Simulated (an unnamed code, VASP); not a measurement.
# BN: VASP beside the unnamed code

Aim: how closely do two programs agree when they are given the same cell, functional and k mesh? The cell is taken from a series of runs on this material, whose earlier steps may have relaxed, scaled, displaced or heated it; both programs get it as it stands.

Program: the unnamed code. Level of theory: plane waves, with VASP 6.6.1 beside it; PBE. Results are calculated unless marked as measured.

## Step 1: The starting structure

It takes space group I-4m2 (No. 119, tetragonal). The conventional cell has a = 2.511 Å, b = 2.511 Å, c = 3.655 Å, α = 90.00°, β = 90.00°, γ = 90.00°. B has 4 N at 1.55 Å nearest. N has 4 B at 1.55 Å nearest. Farther neighbours and most contacts between anions are not listed.

As a file:

```cif
data_structure
_symmetry_space_group_name_H-M 'P 1'
_symmetry_Int_Tables_number 1
_cell_length_a 2.5482
_cell_length_b 2.5482
_cell_length_c 2.5114
_cell_angle_alpha 60.477
_cell_angle_beta 60.477
_cell_angle_gamma 59.046
_cell_volume 11.53
loop_
_atom_site_label
_atom_site_type_symbol
_atom_site_fract_x
_atom_site_fract_y
_atom_site_fract_z
_atom_site_occupancy
B1 B 0.00000 0.00000 0.00000 1
N2 N 0.25000 0.25000 0.25000 1
```

## Step 2: VASP: zone-centre phonons, PBE, pair 1

Second derivatives magnify differences that forces hide, and they need a tight electronic threshold.

Lines of VASP's logs that name or quote its potential files are left out.

File INCAR:

```
SYSTEM = BN
PREC = Accurate
ENCUT = 600
EDIFF = 1E-08
NELM = 120
ISMEAR = 0
SIGMA = 0.01
LREAL = .FALSE.
ALGO = Normal
GGA = PE
NBANDS = 10
LORBIT = 11
LWAVE = .FALSE.
LCHARG = .FALSE.
ISIF = 2
IBRION = 8
LEPSILON = .TRUE.
LASPH = .TRUE.
GGA_COMPAT = .FALSE.
EFERMI = MIDGAP
KPAR = 2
```

File POSCAR:

```
BN
1.0
    0.0000000000      1.7758019737      1.8275021272
    1.7758019737      0.0000000000      1.8275021272
    1.7758019737      1.7758019737      0.0000000000
B N
1 1
Direct
    0.0000000000      0.0000000000      0.0000000000
    0.2500000000      0.2500000000      0.2500000000
```

File KPOINTS:

```
Automatic mesh
0
Gamma
12 12 12
0 0 0
```

The projector-augmented-wave data sets are B and N (PBE family, release 64).

Command:

```
mpirun -np 2 vasp_std
```

Numbers of over 12 decimals in the logs are rounded to 6 here.

What it wrote:

```text
[banner, memory and clock lines left out]
running    2 mpi-ranks, on    1 nodes
 distrk:  each k-point on    1 cores,    2 groups
 distr:  one band on    1 cores,    1 groups

 POSCAR found type information on POSCAR B N
 POSCAR found :  2 types and       2 ions
 LDA part: xc-table for (Slater+PW92), standard interpolation
 POSCAR, INCAR and KPOINTS ok, starting setup
 FFT: planning ... GRIDC
 FFT: planning ... GRID_SOFT
 FFT: planning ... GRID
 WAVECAR not read
 entering main loop
       N       E                     dE             d eps       ncg     rms          rms(c)
DAV:   1     0.151941049996E+02    0.15194E+02   -0.55957E+03  3332   0.899E+02
DAV:   2    -0.177952996554E+02   -0.32989E+02   -0.31731E+02  3962   0.199E+02
DAV:   3    -0.184295639580E+02   -0.63426E+00   -0.63263E+00  3856   0.237E+01
DAV:   4    -0.184304973922E+02   -0.93343E-03   -0.93339E-03  3606   0.961E-01
DAV:   5    -0.184304982372E+02   -0.84501E-06   -0.84499E-06  3750   0.306E-02    0.682E+00
DAV:   6    -0.175209115032E+02    0.90959E+00   -0.30119E+00  4154   0.116E+01    0.334E+00
DAV:   7    -0.174406297795E+02    0.80282E-01   -0.10809E-01  3624   0.292E+00    0.193E+00
DAV:   8    -0.174255563744E+02    0.15073E-01   -0.38897E-02  3726   0.156E+00    0.209E-01
DAV:   9    -0.174257846766E+02   -0.22830E-03   -0.78815E-04  3518   0.272E-01    0.805E-02
DAV:  10    -0.174258596064E+02   -0.74930E-04   -0.11042E-04  3582   0.101E-01    0.153E-02
DAV:  11    -0.174258643206E+02   -0.47142E-05   -0.80686E-06  3806   0.252E-02    0.931E-03
DAV:  12    -0.174258643403E+02   -0.19720E-07   -0.14973E-06  3672   0.949E-03    0.640E-04
DAV:  13    -0.174258643437E+02   -0.34206E-08   -0.25810E-08  3648   0.169E-03
   1 F= -.17425864E+02 E0= -.17425864E+02  d E =0.000000E+00
 Linear response reoptimize wavefunctions to high precision
DAV:   1    -0.174258643586E+02   -0.14844E-07   -0.23878E-09  3620   0.457E-04
DAV:   2    -0.174258643586E+02   -0.52296E-11   -0.83600E-12  1956   0.345E-05
 Linear response G [H, r] |phi>, progress :
  Direction:   1
       N       E                     dE             d eps       ncg     rms
RMM:   1    -0.346905975325E+02   -0.34691E+02   -0.22419E+00  7526   0.543E+01
RMM:   2    -0.308337375765E+02    0.38569E+01   -0.10046E+00  5190   0.112E+01
RMM:   3    -0.308447607865E+02   -0.11023E-01   -0.17242E-03  5496   0.512E-01
RMM:   4    -0.308449784199E+02   -0.21763E-03    0.12358E-04  5788   0.324E-02
RMM:   5    -0.308449917680E+02   -0.13348E-04    0.78039E-06  5646   0.272E-03
RMM:   6    -0.308449925764E+02   -0.80840E-06   -0.15049E-07  4994   0.399E-04
RMM:   7    -0.308449925985E+02   -0.22141E-07   -0.34714E-07  4165   0.236E-04
RMM:   8    -0.308449925933E+02    0.52867E-08   -0.36573E-07  4070   0.228E-04
RMM:   9    -0.308449925933E+02   -0.29647E-10   -0.43625E-07  3856   0.228E-04
RMM:  10    -0.308449925933E+02   -0.64425E-10   -0.66158E-07  3585   0.228E-04
 Linear response G [H, r] |phi>, progress :
  Direction:   2
       N       E                     dE             d eps       ncg     rms
RMM:   1    -0.294060693317E+02   -0.29406E+02    0.31500E+01  7451   0.526E+01
RMM:   2    -0.282488088676E+02    0.11573E+01   -0.85059E-01  5164   0.101E+01
RMM:   3    -0.282578509571E+02   -0.90421E-02   -0.25426E-03  5490   0.490E-01
RMM:   4    -0.282580083428E+02   -0.15739E-03    0.81448E-05  5873   0.318E-02
RMM:   5    -0.282580177700E+02   -0.94273E-05    0.63205E-06  5631   0.282E-03
RMM:   6    -0.282580183698E+02   -0.59976E-06    0.52799E-07  5026   0.423E-04
RMM:   7    -0.282580184280E+02   -0.58241E-07   -0.70793E-08  4168   0.252E-04
RMM:   8    -0.282580184304E+02   -0.24023E-08   -0.50062E-08  4112   0.241E-04
 Linear response G [H, r] |phi>, progress :
  Direction:   3
       N       E                     dE             d eps       ncg     rms
RMM:   1    -0.315434007809E+02   -0.31543E+02    0.16117E+01  7335   0.530E+01
RMM:   2    -0.295181721297E+02    0.20252E+01   -0.87105E-01  5148   0.104E+01
RMM:   3    -0.295317428194E+02   -0.13571E-01    0.30320E-03  5466   0.495E-01
RMM:   4    -0.295323780239E+02   -0.63520E-03    0.70773E-04  5804   0.315E-02
RMM:   5    -0.295324481019E+02   -0.70078E-04    0.24092E-05  5598   0.265E-03
RMM:   6    -0.295324502935E+02   -0.21916E-05    0.24104E-06  4959   0.370E-04
RMM:   7    -0.295324505293E+02   -0.23585E-06    0.37786E-08  4118   0.215E-04
RMM:   8    -0.295324505329E+02   -0.35878E-08   -0.20575E-08  4003   0.206E-04
 Linear response to external field (no local field effect), progress :
  Direction:   1
       N       E                     dE             d eps       ncg     rms          rms(c)
RMM:   1    -0.127440161405E+00   -0.12744E+00   -0.38962E-01  7335   0.208E+00
RMM:   2    -0.128080454339E+00   -0.64029E-03   -0.41616E-04  5278   0.192E-01
RMM:   3    -0.128081915865E+00   -0.14615E-05   -0.80222E-07  5373   0.821E-03
RMM:   4    -0.128081920670E+00   -0.48049E-08   -0.23016E-09  5225   0.463E-04
[...]
Direction:   2
       N       E                     dE             d eps       ncg     rms          rms(c)
RMM:   1    -0.102687634510E+00   -0.10269E+00   -0.29295E-01  7334   0.192E+00
RMM:   2    -0.103227095662E+00   -0.53946E-03   -0.34915E-04  5274   0.181E-01
RMM:   3    -0.103228367627E+00   -0.12720E-05   -0.69250E-07  5401   0.759E-03
[...]
dielectric tensor                  component  2 :     0.404     4.541     0.030
 Linear response to external field, progress :
  Direction:   3
       N       E                     dE             d eps       ncg     rms          rms(c)
RMM:   1    -0.119711047039E+00   -0.11971E+00   -0.36464E-01 12447   0.203E+00
RMM:   2    -0.120251657096E+00   -0.54061E-03   -0.36228E-04  9075   0.185E-01    0.590E-01
RMM:   3    -0.119438121086E+00    0.81354E-03   -0.90705E-04  9252   0.235E-01    0.355E-01
RMM:   4    -0.125617809893E+00   -0.61797E-02   -0.13130E-03  9239   0.291E-01    0.453E-02
RMM:   5    -0.126504295146E+00   -0.88649E-03   -0.22283E-05  9278   0.409E-02    0.430E-03
RMM:   6    -0.126533227846E+00   -0.28933E-04   -0.12647E-07  9511   0.359E-03    0.239E-03
RMM:   7    -0.126557490293E+00   -0.24262E-04   -0.10541E-07  9309   0.333E-03    0.147E-04
RMM:   8    -0.126558068951E+00   -0.57866E-06   -0.18064E-10  8226   0.102E-04    0.474E-05
RMM:   9    -0.126558069729E+00   -0.77836E-09   -0.12083E-10  7753   0.965E-05    0.544E-06
 change of polarisation eV/A/(eV/A) component  3 :     0.066     0.008     0.234
 dielectric tensor                  component  3 :     1.037     0.129     4.679
 Linear response DOF=           4
 Linear response progress:
  Degree of freedom:   1/  4
       N       E                     dE             d eps       ncg     rms          rms(c)
RMM:   1    -0.416102416017E-01   -0.41610E-01   -0.27394E-02 24317   0.144E+00
RMM:   2    -0.360570999872E-01    0.55531E-02   -0.86970E-04 14691   0.337E-01    0.140E-01
RMM:   3    -0.360432941056E-01    0.13806E-04   -0.61801E-05 15409   0.747E-02    0.798E-02
RMM:   4    -0.363183565959E-01   -0.27506E-03   -0.11126E-04 15446   0.883E-02    0.742E-03
RMM:   5    -0.362989865675E-01    0.19370E-04   -0.84995E-07 15780   0.106E-02    0.114E-03
RMM:   6    -0.362941732145E-01    0.48134E-05    0.11163E-09 15905   0.123E-03    0.461E-04
RMM:   7    -0.362909611876E-01    0.32120E-05   -0.13292E-08 16021   0.784E-04    0.691E-05
RMM:   8    -0.362910244519E-01   -0.63264E-07   -0.81585E-09 16093   0.814E-05    0.934E-06
RMM:   9    -0.362909761377E-01    0.48314E-07   -0.11042E-08 16477   0.227E-05    0.235E-06
RMM:  10    -0.362909758704E-01    0.26727E-09   -0.13215E-08 14669   0.149E-05    0.370E-07
 first order change of Fermi-energy  -0.26062E-04
 force on displaced ion       1 direction 1 : -25.916  -0.000  -0.000
 Born effective charge ion    1 direction 1 :   1.872   0.000   0.000
 Linear response progress:
  Degree of freedom:   2/  4
       N       E                     dE             d eps       ncg     rms          rms(c)
RMM:   1    -0.415201640515E-01   -0.41520E-01   -0.21050E-02 13844   0.146E+00
RMM:   2    -0.365126145126E-01    0.50075E-02   -0.83420E-04  8633   0.330E-01    0.145E-01
RMM:   3    -0.364948024876E-01    0.17812E-04   -0.47518E-05  8982   0.791E-02    0.820E-02
RMM:   4    -0.367898406366E-01   -0.29504E-03   -0.12172E-04  8984   0.913E-02    0.817E-03
RMM:   5    -0.367747107581E-01    0.15130E-04   -0.47211E-07  9221   0.111E-02    0.122E-03
RMM:   6    -0.367699572802E-01    0.47535E-05    0.89239E-08  9275   0.126E-03    0.499E-04
RMM:   7    -0.367665106683E-01    0.34466E-05    0.15458E-08  9335   0.850E-04    0.703E-05
RMM:   8    -0.367665850780E-01   -0.74410E-07    0.35905E-09  9436   0.729E-05    0.126E-05
RMM:   9    -0.367665291274E-01    0.55951E-07    0.27833E-10  9594   0.222E-05    0.220E-06
RMM:  10    -0.367665302839E-01   -0.11565E-08   -0.65294E-10  8639   0.116E-05    0.689E-07
 first order change of Fermi-energy  -0.45292E+01
 force on displaced ion       1 direction 3 :   0.000   0.000 -25.163
 Born effective charge ion    1 direction 3 :   0.000   0.000   1.952
 Linear response progress:
  Degree of freedom:   3/  4
       N       E                     dE             d eps       ncg     rms          rms(c)
RMM:   1    -0.233109675533E+00   -0.23311E+00    0.11778E-01 20053   0.336E+00
RMM:   2    -0.227684392139E+00    0.54253E-02   -0.23890E-03 14555   0.544E-01    0.226E-01
RMM:   3    -0.228844018375E+00   -0.11596E-02   -0.39060E-04 14224   0.162E-01    0.122E-01
RMM:   4    -0.231065569738E+00   -0.22216E-02   -0.37650E-04 13678   0.161E-01    0.250E-02
RMM:   5    -0.231148781368E+00   -0.83212E-04   -0.75895E-06 15934   0.311E-02    0.149E-03
RMM:   6    -0.231161771369E+00   -0.12990E-04   -0.65373E-08 15444   0.196E-03    0.577E-04
RMM:   7    -0.231156608311E+00    0.51631E-05   -0.82255E-09 16038   0.779E-04    0.583E-05
RMM:   8    -0.231156898133E+00   -0.28982E-06    0.87833E-10 14961   0.771E-05    0.290E-05
RMM:   9    -0.231156774711E+00    0.12342E-06    0.11670E-09 16239   0.625E-05    0.300E-06
RMM:  10    -0.231156785078E+00   -0.10367E-07    0.12629E-09 15242   0.227E-05    0.757E-07
RMM:  11    -0.231156790849E+00   -0.57710E-08    0.69737E-10 14311   0.214E-05    0.909E-08
 first order change of Fermi-energy   0.79223E-04
 force on displaced ion       2 direction 1 : -25.915   0.000   0.000
 Born effective charge ion    2 direction 1 :  -1.872   0.000   0.000
 Linear response progress:
  Degree of freedom:   4/  4
       N       E                     dE             d eps       ncg     rms          rms(c)
RMM:   1    -0.232117316777E+00   -0.23212E+00    0.13466E-01 11580   0.337E+00
RMM:   2    -0.227718609797E+00    0.43987E-02   -0.24275E-03  8525   0.546E-01    0.232E-01
RMM:   3    -0.228849677102E+00   -0.11311E-02   -0.41880E-04  8292   0.167E-01    0.125E-01
RMM:   4    -0.231084977209E+00   -0.22353E-02   -0.40402E-04  7994   0.166E-01    0.250E-02
RMM:   5    -0.231155859651E+00   -0.70882E-04   -0.79592E-06  9293   0.320E-02    0.148E-03
RMM:   6    -0.231169849550E+00   -0.13990E-04   -0.62672E-08  8995   0.201E-03    0.579E-04
RMM:   7    -0.231164588756E+00    0.52608E-05   -0.80800E-09  9364   0.776E-04    0.600E-05
RMM:   8    -0.231164870357E+00   -0.28160E-06   -0.10625E-09  8757   0.770E-05    0.294E-05
RMM:   9    -0.231164712282E+00    0.15808E-06   -0.11298E-09  9490   0.613E-05    0.295E-06
RMM:  10    -0.231164723205E+00   -0.10924E-07   -0.95615E-10  8947   0.210E-05    0.751E-07
RMM:  11    -0.231164728724E+00   -0.55193E-08   -0.69596E-10  8426   0.198E-05    0.957E-08
 first order change of Fermi-energy   0.45302E+01
 force on displaced ion       2 direction 3 :  -0.000  -0.000 -25.160
 Born effective charge ion    2 direction 3 :   0.000   0.000  -1.951
 Born effective charges drift removed
 Linear response finished
```

OUTCAR, selected parts (step 2):

```text
ion  position               nearest neighbor table
   1  0.000  0.000  0.000-   2 1.55   2 1.55   2 1.55   2 1.55
   2  0.250  0.250  0.250-   1 1.55   1 1.55   1 1.55   1 1.55

  LATTYP: Found a body centered tetragonal cell.
 ALAT       =     2.5113632353
 C/A-ratio  =     1.4553865419

 Subroutine GETGRP returns: Found  8 space group operations
 (whereof  8 operations were pure point group operations)

The static configuration has the point symmetry D_2d.

 Found    163 irreducible k-points:

   k-points           NKPTS =    163   k-points in BZ     NKDIM =    163   number of bands    NBANDS=     10

   dimension x,y,z NGX =    20 NGY =   20 NGZ =   20
   dimension x,y,z NGXF=    40 NGYF=   40 NGZF=   40

   ENCUT  =  600.0 eV  44.10 Ry    6.64 a.u.   5.09  5.09  5.02*2*pi/ulx,y,z

   NELECT =       8.0000    total number of electrons

 k-points in reciprocal lattice and weights: Automatic mesh
   0.00000000  0.00000000  0.00000000       0.001
   0.08333333  0.00000000  0.00000000       0.005
   0.16666667 -0.00000000  0.00000000       0.005
   0.25000000 -0.00000000  0.00000000       0.005
   0.33333333  0.00000000  0.00000000       0.005
   0.41666667  0.00000000  0.00000000       0.005
   0.50000000 -0.00000000  0.00000000       0.002
   0.08333333  0.08333333  0.00000000       0.001
   0.16666667  0.08333333  0.00000000       0.005
[...]
-0.33333333  0.16666667  0.50000000       0.002
  -0.25000000  0.25000000  0.50000000       0.001

 average (electrostatic) potential at core
       1 -24.1375       2 -60.0997

  Total        1.3731995      1.3731995      0.0203317      0.0000000      0.0000000      0.0000000
  in kB      190.8830008    190.8830008      2.8262227      0.0000000      0.0000000      0.0000000
  external PRESSURE =     128.1974081 kB  Pullay stress =       0.0000000 kB

  energy-cutoff  :      600.00
  volume of cell :       11.53
      direct lattice vectors                 reciprocal lattice vectors
     0.000000000  1.775801974  1.827502127    -0.281562926  0.281562926  0.273597493
     1.775801974  0.000000000  1.827502127     0.281562926 -0.281562926  0.273597493
     1.775801974  1.775801974  0.000000000     0.281562926  0.281562926 -0.273597493

 POSITION                                       TOTAL-FORCE (eV/Angst)
 -----------------------------------------------------------------------------------
      0.00000      0.00000      0.00000         0.000000      0.000000     -0.000000
      0.88790      0.88790      0.91375        -0.000000     -0.000000      0.000000
 -----------------------------------------------------------------------------------
    total drift:                               -0.000001     -0.000001      0.000001

 MACROSCOPIC STATIC DIELECTRIC TENSOR (including local field effects in DFT)
 ------------------------------------------------------
           4.540750     0.000000     0.000000
          -0.000000     4.540750     0.000000
           0.000000     0.000000     4.678993
 ------------------------------------------------------

 PIEZOELECTRIC TENSOR (including local field effects)  for field in x, y, z        (C/m^2)
          XX          YY          ZZ          XY          YZ          ZX
  --------------------------------------------------------------------------------
  x     0.00000     0.00000    -0.00000     0.00000    -1.04186     0.00000
  y     0.00000     0.00000    -0.00000     0.00000     0.00000    -1.04186
  z     0.00000     0.00000     0.00000    -1.03220     0.00000     0.00000

 BORN EFFECTIVE CHARGES (including local field effects) (in |e|, cummulative output)
 ---------------------------------------------------------------------------------
 ion    1
    1     1.87191     0.00000     0.00000
    2     0.00000     1.87191     0.00000
    3     0.00000     0.00000     1.95140
 ion    2
    1    -1.87191     0.00000     0.00000
    2     0.00000    -1.87191    -0.00000
    3     0.00000     0.00000    -1.95140

 Eigenvectors and eigenvalues of the dynamical matrix
 ----------------------------------------------------

   1 f  =   32.221732 THz   202.455112 2PiTHz 1074.801283 cm-1   133.258315 meV
             X         Y         Z           dx          dy          dz
      0.000000  0.000000  0.000000    -0.751195    0.000000    0.000000
      0.887901  0.887901  0.913751     0.660081    0.000000    0.000000

   2 f  =   32.221732 THz   202.455112 2PiTHz 1074.801283 cm-1   133.258315 meV
             X         Y         Z           dx          dy          dz
      0.000000  0.000000  0.000000     0.000000    0.751195    0.000000
      0.887901  0.887901  0.913751     0.000000   -0.660081   -0.000000

   3 f  =   31.749635 THz   199.488842 2PiTHz 1059.053835 cm-1   131.305882 meV
             X         Y         Z           dx          dy          dz
      0.000000  0.000000  0.000000     0.000000    0.000000   -0.751203
      0.887901  0.887901  0.913751     0.000000   -0.000000    0.660072

   4 f/i=    0.000328 THz     0.002064 2PiTHz    0.010955 cm-1     0.001358 meV
             X         Y         Z           dx          dy          dz
      0.000000  0.000000  0.000000    -0.660081    0.000000    0.000000
      0.887901  0.887901  0.913751    -0.751195    0.000000    0.000000

   5 f/i=    0.000328 THz     0.002064 2PiTHz    0.010955 cm-1     0.001358 meV
             X         Y         Z           dx          dy          dz
      0.000000  0.000000  0.000000     0.000000   -0.660081    0.000000
      0.887901  0.887901  0.913751     0.000000   -0.751195    0.000000

   6 f/i=    0.000699 THz     0.004391 2PiTHz    0.023313 cm-1     0.002890 meV
             X         Y         Z           dx          dy          dz
      0.000000  0.000000  0.000000     0.000000    0.000000    0.660072
      0.887901  0.887901  0.913751     0.000000    0.000000    0.751203

 MACROSCOPIC STATIC DIELECTRIC TENSOR IONIC CONTRIBUTION
 ------------------------------------------------------
           2.122754    -0.000000    -0.000000
          -0.000000     2.122754    -0.000000
          -0.000000    -0.000000     2.375998
 ------------------------------------------------------

 ELASTIC MODULI CONTR FROM IONIC RELAXATION (kBar)
 Direction    XX          YY          ZZ          XY          YZ          ZX
 --------------------------------------------------------------------------------
 XX           0.0000      0.0000      0.0000      0.0000      0.0000      0.0000
 YY           0.0000      0.0000      0.0000      0.0000      0.0000      0.0000
 ZZ           0.0000      0.0000      0.0000      0.0000      0.0000      0.0000
 XY           0.0000      0.0000      0.0000    -42.9551      0.0000      0.0000
 YZ           0.0000      0.0000      0.0000      0.0000    -45.4951      0.0000
 ZX           0.0000      0.0000      0.0000      0.0000      0.0000    -49.8764
 --------------------------------------------------------------------------------

 PIEZOELECTRIC TENSOR IONIC CONTR  for field in x, y, z        (C/m^2)
          XX          YY          ZZ          XY          YZ          ZX
  --------------------------------------------------------------------------------
  x     0.00000     0.00000     0.00000    -0.00000     0.29242    -0.00000
  y     0.00000     0.00000     0.00000    -0.00000    -0.00000     0.30617
  z     0.00000     0.00000     0.00000     0.30061    -0.00000    -0.00000
```

(Part 1 of 2 ends here.)

[Lines on the potential files, build, host, timing and source positions are cut from VASP's logs without a mark.]

[Logs are printed without paths, hosts, clocks, repeated set-up lines and the standing remarks that a program may print on its own settings, such as how far it seeks lower states.]

[Hosts, paths, dates, database ids (printed as entryN), source tags and the programs' standing remarks are cut or masked in the printed files.]

[VASP runs that did not converge can be left out without a line of their own.]
